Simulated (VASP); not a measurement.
# Ta2O5 (P1) in VASP: a series of runs

Ta2O5 is run at these levels: r2SCAN; tasks: single point.

Program: VASP 6.6.1. These are calculated values, not measurements. Logs are shortened: lines on timing, memory, paths and dates and some standing lists are left out, and cuts for length are marked.

### 1 The cell of the first run

The typed cell holds 7 atoms: a = 3.958 Å, b = 3.958 Å, c = 5.768 Å, α = 111.11°, β = 111.11°, γ = 80.79°.

### 2 Single point, r2SCAN

POSCAR reads:

```
Ta2O5
1.0
    3.0140615553     -2.5646497160      0.0080547645
    3.0140615553      2.5646497160      0.0080547645
   -2.7406136253      0.0000000000      5.0749196123
Ta O
2 5
Direct
    0.2283136835      0.1530344410      0.2937755656
    0.8469655590      0.7716863165      0.7062244344
    0.6133092704      0.1970209201      0.6867689461
    0.2166531941      0.0940476857      0.9986001021
    0.2570493357      0.7033975381      0.5389481896
    0.8663991881      0.7437936797      0.0792962771
    0.7634259537      0.3471376034      0.3911274331
```

INCAR.step1 reads:

```
ALGO     = Normal         # electronic algorithm
EDIFF    = 1E-4           # SCF threshold, eV
ENCUT    = 520            # plane-wave cutoff, eV
GGA      = PE             # functional
ISMEAR   = 0              # smearing method
LASPH    = T              # aspherical terms in the spheres
LCHARG   = F              # write CHGCAR
LREAL    = F              # projectors in reciprocal space
LWAVE    = T              # write WAVECAR
NBANDS   = 35             # bands
NELM     = 100            # most SCF steps
PREC     = Accurate       # precision mode
SIGMA    = 0.05           # smearing width, eV
```

INCAR.step2 reads:

```
ALGO     = Normal         # electronic algorithm
EDIFF    = 1E-6           # SCF threshold, eV
ENCUT    = 520            # plane-wave cutoff, eV
ISIF     = 2              # what is computed and relaxed
ISMEAR   = 0              # smearing method
ISTART   = 1            
LASPH    = T              # aspherical terms in the spheres
LCHARG   = F              # write CHGCAR
LMIXTAU  = T            
LREAL    = F              # projectors in reciprocal space
LWAVE    = F              # write WAVECAR
METAGGA  = R2SCAN         # meta-GGA
NBANDS   = 35             # bands
NELM     = 100            # most SCF steps
PREC     = Accurate       # precision mode
SIGMA    = 0.05           # smearing width, eV
```

KPOINTS reads:

```
k-points
0
Gamma
  6 6 6
```

Potentials or basis: VASP PAW PBE potentials, release 64 (Ta_pv, O).

Launch:

```console
$ cat potpaw_PBE.64/Ta_pv/POTCAR potpaw_PBE.64/O/POTCAR > POTCAR
$ cp INCAR.step1 INCAR
$ mpirun -np 1 vasp_std > vasp.out
$ cp INCAR.step2 INCAR
$ mpirun -np 1 vasp_std > vasp.out
```

OUTCAR:

```text
EDIFF = 1E-6
   ENCUT = 520
   ISIF = 2
   ISMEAR = 0
   ISTART = 1
   LASPH = T
   LREAL = F
   METAGGA = R2SCAN
   NELM = 100
   PREC = Accurate

 ion  position               nearest neighbor table
   1  0.228  0.153  0.294-   4 1.62   6 2.06   7 2.07   5 2.12   7 2.18   3 2.19   5 2.61   2 3.07
                             2 3.34   2 3.34   2 3.34
   2  0.847  0.772  0.706-   3 1.81   7 1.94   4 1.97   5 2.11   6 2.17   5 2.20   3 2.54   1 3.07
                             1 3.34   1 3.34   1 3.34
   3  0.613  0.197  0.687-   2 1.81   1 2.19   2 2.54
   4  0.217  0.094  0.999-   1 1.62   2 1.97
   5  0.257  0.703  0.539-   2 2.11   1 2.12   2 2.20   1 2.61
   6  0.866  0.744  0.079-   1 2.06   2 2.17
   7  0.763  0.347  0.391-   2 1.94   1 2.07   1 2.18

  LATTYP: Found a base centered monoclinic cell.
 ALAT       =     6.0281446361
 B/A-ratio  =     0.8508918982
 C/A-ratio  =     0.9567867228
 COS(beta)  =    -0.4728168814

  Lattice vectors:

 A1 = (   3.0140615553,  -2.5646497160,   0.0080547645)
 A2 = (   3.0140615553,   2.5646497160,   0.0080547645)
 A3 = (  -2.7406136253,   0.0000000000,   5.0749196123)

Analysis of symmetry for initial positions (statically):
=====================================================================
 Subroutine PRICEL returns:
 Original cell was already a primitive cell.

 Routine SETGRP: Setting up the symmetry group for a
 base centered monoclinic supercell.

 Subroutine GETGRP returns: Found  1 space group operations
 (whereof  1 operations were pure point group operations)
 out of a pool of  4 trial point group operations.

The static configuration has the point symmetry C_1 .

Analysis of symmetry for dynamics (positions and initial velocities):
=====================================================================
 Subroutine PRICEL returns:
 Original cell was already a primitive cell.

 Routine SETGRP: Setting up the symmetry group for a
 base centered monoclinic supercell.

 Subroutine GETGRP returns: Found  1 space group operations
 (whereof  1 operations were pure point group operations)
 out of a pool of  4 trial point group operations.

The dynamic configuration has the point symmetry C_1 .

 Subroutine INISYM returns: Found  1 space group operations
 (whereof  1 operations are pure point group operations),
 and found     1 'primitive' translations

----------------------------------------------------------------------------------------

                                     Primitive cell

  volume of cell :      78.5716

  direct lattice vectors                    reciprocal lattice vectors
     3.014061555 -2.564649716  0.008054765     0.165650051 -0.194958398  0.089456154
     3.014061555  2.564649716  0.008054765     0.165650051  0.194958398  0.089456154
    -2.740613625  0.000000000  5.074919612    -0.000525830  0.000000000  0.196763492

  length of vectors
     3.957532072  3.957532072  5.767648751     0.271018671  0.271018671  0.196764194

  position of ions in fractional coordinates (direct lattice)
     0.228313683  0.153034441  0.293775566
     0.846965559  0.771686317  0.706224434
     0.613309270  0.197020920  0.686768946
     0.216653194  0.094047686  0.998600102
     0.257049336  0.703397538  0.538948190
     0.866399188  0.743793680  0.079296277
     0.763425954  0.347137603  0.391127433

  ion indices of the primitive-cell ions
   primitive index   ion index
                 1           1
                 2           2
                 3           3
                 4           4
                 5           5
                 6           6
                 7           7

----------------------------------------------------------------------------------------

 KPOINTS: k-points

Automatic generation of k-mesh.
 Grid dimensions read from file:
 generate k-points for:    6    6    6

 Generating k-lattice:

  Cartesian coordinates                     Fractional coordinates (reciprocal lattice)
     0.027608342 -0.032493066  0.014909359     0.166666667  0.000000000 -0.000000000
     0.027608342  0.032493066  0.014909359     0.000000000  0.166666667 -0.000000000
    -0.000087638  0.000000000  0.032793915     0.000000000  0.000000000  0.166666667

  Length of vectors
     0.045169778  0.045169778  0.032794032

  Shift w.r.t. Gamma in fractional coordinates (k-lattice)
     0.000000000  0.000000000  0.000000000

 Subroutine IBZKPT returns following result:
 ===========================================

 Found    112 irreducible k-points:

 Following reciprocal coordinates:
            Coordinates               Weight
  0.000000  0.000000  0.000000      1.000000
  0.166667  0.000000  0.000000      2.000000
 -0.000000 -0.166667  0.000000      2.000000
  0.333333  0.000000  0.000000      2.000000
 -0.000000 -0.333333 -0.000000      2.000000
  0.500000  0.000000  0.000000      1.000000
[... 16 lines left out ...]
 -0.000000 -0.166667 -0.166667      2.000000
  0.333333  0.000000  0.166667      2.000000
 [... further k-points ...]
   k-points           NKPTS =    112   k-points in BZ     NKDIM =    112   number of bands    NBANDS=     35
   number of dos      NEDOS =    301   number of ions     NIONS =      7
   total plane-waves  NPLWV =  43200
   dimension x,y,z NGX =    30 NGY =   30 NGZ =   48
   dimension x,y,z NGXF=    60 NGYF=   60 NGZF=   96
   ions per type =               2   5
   NGX,Y,Z   is equivalent  to a cutoff of  12.60, 12.60, 13.84 a.u.
   NGXF,Y,Z  is equivalent  to a cutoff of  25.20, 25.20, 27.67 a.u.
 SYSTEM =  unknown system
   PREC   = accura    normal or accurate (medium, high low for compatibility)
   ISTART =      1    job   : 0-new  1-cont  2-samecut
   ICHARG =      0    charge: 1-file 2-atom 10-const
   ISPIN  =      1    spin polarized calculation?
   LNONCOLLINEAR =      F non collinear calculations
   LSORBIT =      F    spin-orbit coupling
   LASPH  =      T    aspherical Exc in radial PAW
   ENCUT  =  520.0 eV  38.22 Ry    6.18 a.u.   7.36  7.36 10.72*2*pi/ulx,y,z
   NELM   =    100;   NELMIN=  2; NELMDL=  0     # of ELM steps
   EDIFF  = 0.1E-05   stopping-criterion for ELM
   LREAL  =      F    real-space projection
   EDIFFG = 0.1E-04   stopping-criterion for IOM
   NSW    =      0    number of steps for IOM
   IBRION =     -1    ionic relax: 0-MD 1-quasi-New 2-CG
   NFREE  =      0    steps in history (QN), initial steepest desc. (CG)
   ISIF   =      2    stress and relaxation
   ISYM   =      2    0-nonsym 1-usesym 2-fastsym
   POTIM  = 0.5000    time-step for ionic-motion
   TEBEG  =    0.0;   TEEND  =   0.0 temperature during run
   PSTRESS=    0.0 pullay stress
   NELECT =      52.0000    total number of electrons
   NUPDOWN=      -1.0000    fix difference up-down
   EMIN   =  10.00;   EMAX   =-10.00  energy-range for DOS
   EFERMI =   0.00;   METHOD = LEGACY
   ISMEAR =     0;   SIGMA  =   0.05  broadening in eV -4-tet -1-fermi 0-gaus
   EFERMI_NEDOS =   21; number of points for ismear=-14 and -15
   IALGO  =     38    algorithm
   IMIX   =      4    mixing-type and parameters
     AMIX     =   0.40;   BMIX     =  1.00
     AMIX_MAG =   1.60;   BMIX_MAG =  1.00
  volume/ion in A,a.u.               =      11.22        75.75
  Fermi-wavevector in a.u.,A,eV,Ry     =   1.426661  2.695998 27.692768  2.035361
  Thomas-Fermi vector in A             =   2.546914
   LORBIT       =      0    0 simple, 1 ext, 2 COOP (PROOUT), +10 PAW based schemes
   METAGGA = R2SCAN    functional components
   LHFCALC =     F    Hartree Fock is set to
   AEXX    =    0.0000 exact exchange contribution
   IVDW    =     0    specifies the selected vdW correction
   LEPSILON=     F    determine dielectric tensor
   LRPA    =     F    only Hartree local field effects (RPA)
 non-spin polarized calculation
 Gauss-broadening in eV      SIGMA  =   0.05
  energy-cutoff  :      520.00
  volume of cell :       78.57
 maximum number of plane-waves:      2136
 NGX is ok and might be reduce to    30
   NGX = 15   NGY = 15   NGZ = 21

 number of electron      51.9999994 magnetization

 Free energy of the ion-electron system (eV)
  ---------------------------------------------------
  ext. energy  EPLUGINS =         0.00000000
  ---------------------------------------------------
  free energy    TOTEN  =      -143.50731242 eV

  energy without entropy =     -143.50731242  energy(sigma->0) =     -143.50731242

 E-fermi :   2.9982     XC(G=0): -12.0854

 val. band max:        2.7851473279   @ k =   0.5000   0.5000   0.5000
 cond. band min:       5.3506535858   @ k =   0.0000   0.5000   0.0000
 fundamental gap:      2.5655062579
 Fermi energy:         2.9981736662

 k-point     1 :       0.0000    0.0000    0.0000
  band No.  band energies     occupation
      1     -33.8266      2.00000
      2     -33.1220      2.00000
      3     -32.9869      2.00000
      4     -32.8239      2.00000
      5     -32.7528      2.00000
      6     -32.5507      2.00000
[... 27 lines left out ...]
     34      10.0095      0.00000
     35      10.3442      0.00000

 k-point     2 :       0.1667    0.0000    0.0000
  band No.  band energies     occupation
      1     -33.8208      2.00000
      2     -33.1227      2.00000
      3     -32.9881      2.00000
      4     -32.8382      2.00000
      5     -32.7538      2.00000
      6     -32.5698      2.00000
[... 27 lines left out ...]
     34      10.2487      0.00000
     35      10.6744      0.00000

 k-point     3 :      -0.0000   -0.1667    0.0000
  band No.  band energies     occupation
      1     -33.8178      2.00000
      2     -33.1299      2.00000
      3     -32.9890      2.00000
      4     -32.8319      2.00000
      5     -32.7543      2.00000
      6     -32.5616      2.00000
[... 27 lines left out ...]
     34      10.1190      0.00000
     35      10.3649      0.00000
[... 723 lines left out ...]
 k-point    23 :      -0.0000   -0.1667   -0.1667
  band No.  band energies     occupation
      1     -33.7959      2.00000
      2     -33.1341      2.00000
      3     -32.9871      2.00000
      4     -32.8300      2.00000
      5     -32.7629      2.00000
      6     -32.5807      2.00000
[... 27 lines left out ...]
     34      10.0882      0.00000
     35      10.4491      0.00000

 k-point    24 :       0.3333    0.0000    0.1667
  band No.  band energies     occupation
      1     -33.7969      2.00000
      2     -33.1259      2.00000
      3     -32.9936      2.00000
      4     -32.8656      2.00000
      5     -32.7545      2.00000
      6     -32.6206      2.00000
[... 27 lines left out ...]
     34      10.5263      0.00000
     35      10.8130      0.00000

 [... further k-points ...]

------------------------ aborting loop because EDIFF is reached ----------------------------------------

  FORCE on cell =-STRESS in cart. coord.  units (eV):
  Direction    XX          YY          ZZ          XY          YZ          ZX
  --------------------------------------------------------------------------------------
  -------------------------------------------------------------------------------------
  Total        4.4024201      1.7639721     18.0907835      2.8379759     -0.3917738     -3.1718549
  in kB       89.7710733     35.9696856    368.8946108     57.8700213     -7.9887771    -64.6782479
  external PRESSURE =     164.8784566 kB  Pullay stress =       0.0000000 kB

 VOLUME and BASIS-vectors are now :
 -----------------------------------------------------------------------------
  energy-cutoff  :      520.00
  volume of cell :       78.57
      direct lattice vectors                 reciprocal lattice vectors
     3.014061555 -2.564649716  0.008054765     0.165650051 -0.194958398  0.089456154
     3.014061555  2.564649716  0.008054765     0.165650051  0.194958398  0.089456154
    -2.740613625  0.000000000  5.074919612    -0.000525830  0.000000000  0.196763492

 POSITION                                       TOTAL-FORCE (eV/Angst)
 -----------------------------------------------------------------------------------
      0.34428     -0.19306      1.49396        -6.290161      1.882867     11.339301
      2.94323     -0.19306      3.59707        -3.332104     -0.549266      2.289018
      0.56022     -1.06763      3.49182         0.626149      0.250673     -0.584087
     -1.80031     -0.31444      5.07032         6.228790     -0.966832     -9.999290
      1.41780      1.14473      2.74285        -0.131704     -0.163016     -0.044349
      4.63590     -0.31444      0.41539         2.354000     -0.144002     -1.273144
      2.27538     -1.06763      1.99389         0.545030     -0.310424     -1.727448
 -----------------------------------------------------------------------------------
    total drift:                                0.000276     -0.001381     -0.001428

  FREE ENERGIE OF THE ION-ELECTRON SYSTEM (eV)
  ---------------------------------------------------
  free  energy   TOTEN  =      -143.5073124233 eV

  energy  without entropy=     -143.5073124233  energy(sigma->0) =     -143.50731242
```

Run time: 16 min. Hardware: 1 thread of Intel Xeon Platinum 8259CL at 2.50GHz (Skylake/Cascade Lake), shared host; peak memory 0.37 GiB.

What came out:

```
Free energy            : -143.5073 eV
Pressure               : 16.5 GPa
Largest force          : 13.103 eV/Å
Band gap on the k mesh : 2.57 eV (least direct gap 2.74 eV)
```

Forces on the atoms (eV/Å):
```
Ta  -6.290  1.883 11.339
Ta  -3.332 -0.549  2.289
O    0.626  0.251 -0.584
O    6.229 -0.967 -9.999
O   -0.132 -0.163 -0.044
O    2.354 -0.144 -1.273
O    0.545 -0.310 -1.727
```

Levels at points of the mesh, in eV from the valence-band top:
```tsv
k point	band 24	band 25	band 26	band 27	band 28	band 29
(0.00, 0.00, 0.00)	-1.00	-0.78	-0.01	3.58	4.21	4.81
(0.50, 0.00, 0.00)	-1.06	-0.64	-0.43	3.06	4.40	4.92
(0.00, 0.50, 0.00)	-0.84	-0.39	-0.17	2.57	4.10	4.42
(0.50, 0.50, 0.00)	-1.06	-0.30	-0.09	3.47	3.65	4.58
(0.00, 0.00, 0.50)	-1.01	-0.65	-0.44	3.74	4.47	4.74
(0.50, 0.00, 0.50)	-0.86	-0.72	-0.56	3.41	4.54	4.76
(0.00, 0.50, 0.50)	-0.90	-0.41	-0.17	3.39	3.60	4.78
(0.50, 0.50, 0.50)	-0.85	-0.39	0.00	3.28	3.99	4.39
```

Caveat: the cell differs from its parent crystal (all O atoms moved -0.300 Å, as atom 3 towards its neighbour atom 7 (O) at 2.277 Å); the stress differs along the axes, from 4 to 37 GPa; the PAW data sets were made with another functional, which shifts forces and pressure a little; spin-orbit coupling is left out, which moves the levels of the heavy elements. A k mesh can miss the band edges.

### 3 Single point, r2SCAN

POSCAR reads:

```
Ta2O5
1.0
    3.0140615553     -2.5646497160      0.0080547645
    3.0140615553      2.5646497160      0.0080547645
   -2.7406136253      0.0000000000      5.0749196123
Ta O
2 5
Direct
    0.2283136835      0.1530344410      0.2937755656
    0.8469655590      0.7716863165      0.7062244344
    0.6479182558      0.2316299055      0.6186096143
    0.2512621795      0.1286566711      0.9304407703
    0.2916583211      0.7380065235      0.4707888578
    0.9010081735      0.7784026651      0.0111369453
    0.7980349391      0.3817465888      0.3229681013
```

INCAR.step1 reads:

```
SYSTEM = Ta2O5
ALGO     = Normal         ! electronic algorithm
EDIFF    = 1E-4           ! SCF threshold, eV
ENCUT    = 520            ! plane-wave cutoff, eV
GGA      = PE             ! functional
ISMEAR   = 0              ! smearing method
LASPH    = .TRUE.         ! aspherical terms in the spheres
LCHARG   = .FALSE.        ! write CHGCAR
LREAL    = .FALSE.        ! projectors in reciprocal space
LWAVE    = .TRUE.         ! write WAVECAR
NBANDS   = 35             ! bands
NELM     = 60             ! most SCF steps
PREC     = Accurate       ! precision mode
SIGMA    = 0.05           ! smearing width, eV
```

INCAR.step2 reads:

```
SYSTEM = Ta2O5
ALGO     = Normal         ! electronic algorithm
EDIFF    = 1E-7           ! SCF threshold, eV
ENCUT    = 520            ! plane-wave cutoff, eV
ISIF     = 2              ! what is computed and relaxed
ISMEAR   = 0              ! smearing method
ISTART   = 1            
LASPH    = .TRUE.         ! aspherical terms in the spheres
LCHARG   = .FALSE.        ! write CHGCAR
LMIXTAU  = .TRUE.       
LREAL    = .FALSE.        ! projectors in reciprocal space
LWAVE    = .FALSE.        ! write WAVECAR
METAGGA  = R2SCAN         ! meta-GGA
NBANDS   = 35             ! bands
NELM     = 60             ! most SCF steps
PREC     = Accurate       ! precision mode
SIGMA    = 0.05           ! smearing width, eV
```

KPOINTS reads:

```
k-points
0
G
  6 6 6
  0 0 0
```

Potentials or basis: VASP PAW PBE potentials, release 64 (Ta_pv, O).

Launch:

```console
$ cat potpaw_PBE.64/Ta_pv/POTCAR potpaw_PBE.64/O/POTCAR > POTCAR
$ cp INCAR.step1 INCAR
$ mpirun -np 1 vasp_std > vasp.out
$ cp INCAR.step2 INCAR
$ mpirun -np 1 vasp_std > vasp.out
```

Wall time 18 min (1 thread of Intel Xeon Platinum 8259CL at 2.50GHz (Skylake/Cascade Lake), shared host); peak memory 0.37 GiB.

The run converged. Its results:

| Property | Result |
| --- | --- |
| Free energy | -144.5240 eV |
| Pressure | 9.9 GPa |
| Largest force | 8.159 eV/Å |
| Band gap on the k mesh | 2.59 eV (least direct gap 2.86 eV) |

Forces in eV/Å, atoms in the order of the input:
```
Ta   2.721 -0.463 -2.019
Ta   4.304  1.192 -6.829
O   -0.477 -0.188  1.255
O   -1.973 -0.032  1.219
O    0.213 -0.093  0.017
O   -4.262 -0.584  5.815
O   -0.526  0.168  0.541
```

Stress tensor (GPa, compression positive):
```
 5.95 -4.45 -3.36
-4.45  2.54  1.22
-3.36  1.22 21.26
```

Levels at points of the mesh, in eV from the valence-band top:
```
           k point  band 24  band 25  band 26  band 27  band 28  band 29
(0.00, 0.00, 0.00)    -1.06    -0.91     0.00     3.70     4.23     4.77
(0.50, 0.00, 0.00)    -0.88    -0.46    -0.28     2.59     4.04     4.49
(0.00, 0.50, 0.00)    -0.99    -0.72    -0.55     3.04     4.40     4.88
(0.50, 0.50, 0.00)    -1.03    -0.29    -0.14     3.43     3.53     4.54
(0.00, 0.00, 0.50)    -1.02    -0.76    -0.53     3.89     4.49     4.86
(0.50, 0.00, 0.50)    -1.01    -0.62    -0.22     3.44     3.72     4.75
(0.00, 0.50, 0.50)    -0.97    -0.79    -0.70     3.54     4.53     4.69
(0.50, 0.50, 0.50)    -1.01    -0.47    -0.05     3.28     3.95     4.20
```

Caveat: the cell differs from its parent crystal (all O atoms moved +0.225 Å, as atom 3 towards its neighbour atom 7 (O) at 2.277 Å); the stress differs along the axes, from 3 to 21 GPa; the PAW data sets were made with another functional, which shifts forces and pressure a little; spin-orbit coupling is left out, which moves the levels of the heavy elements.
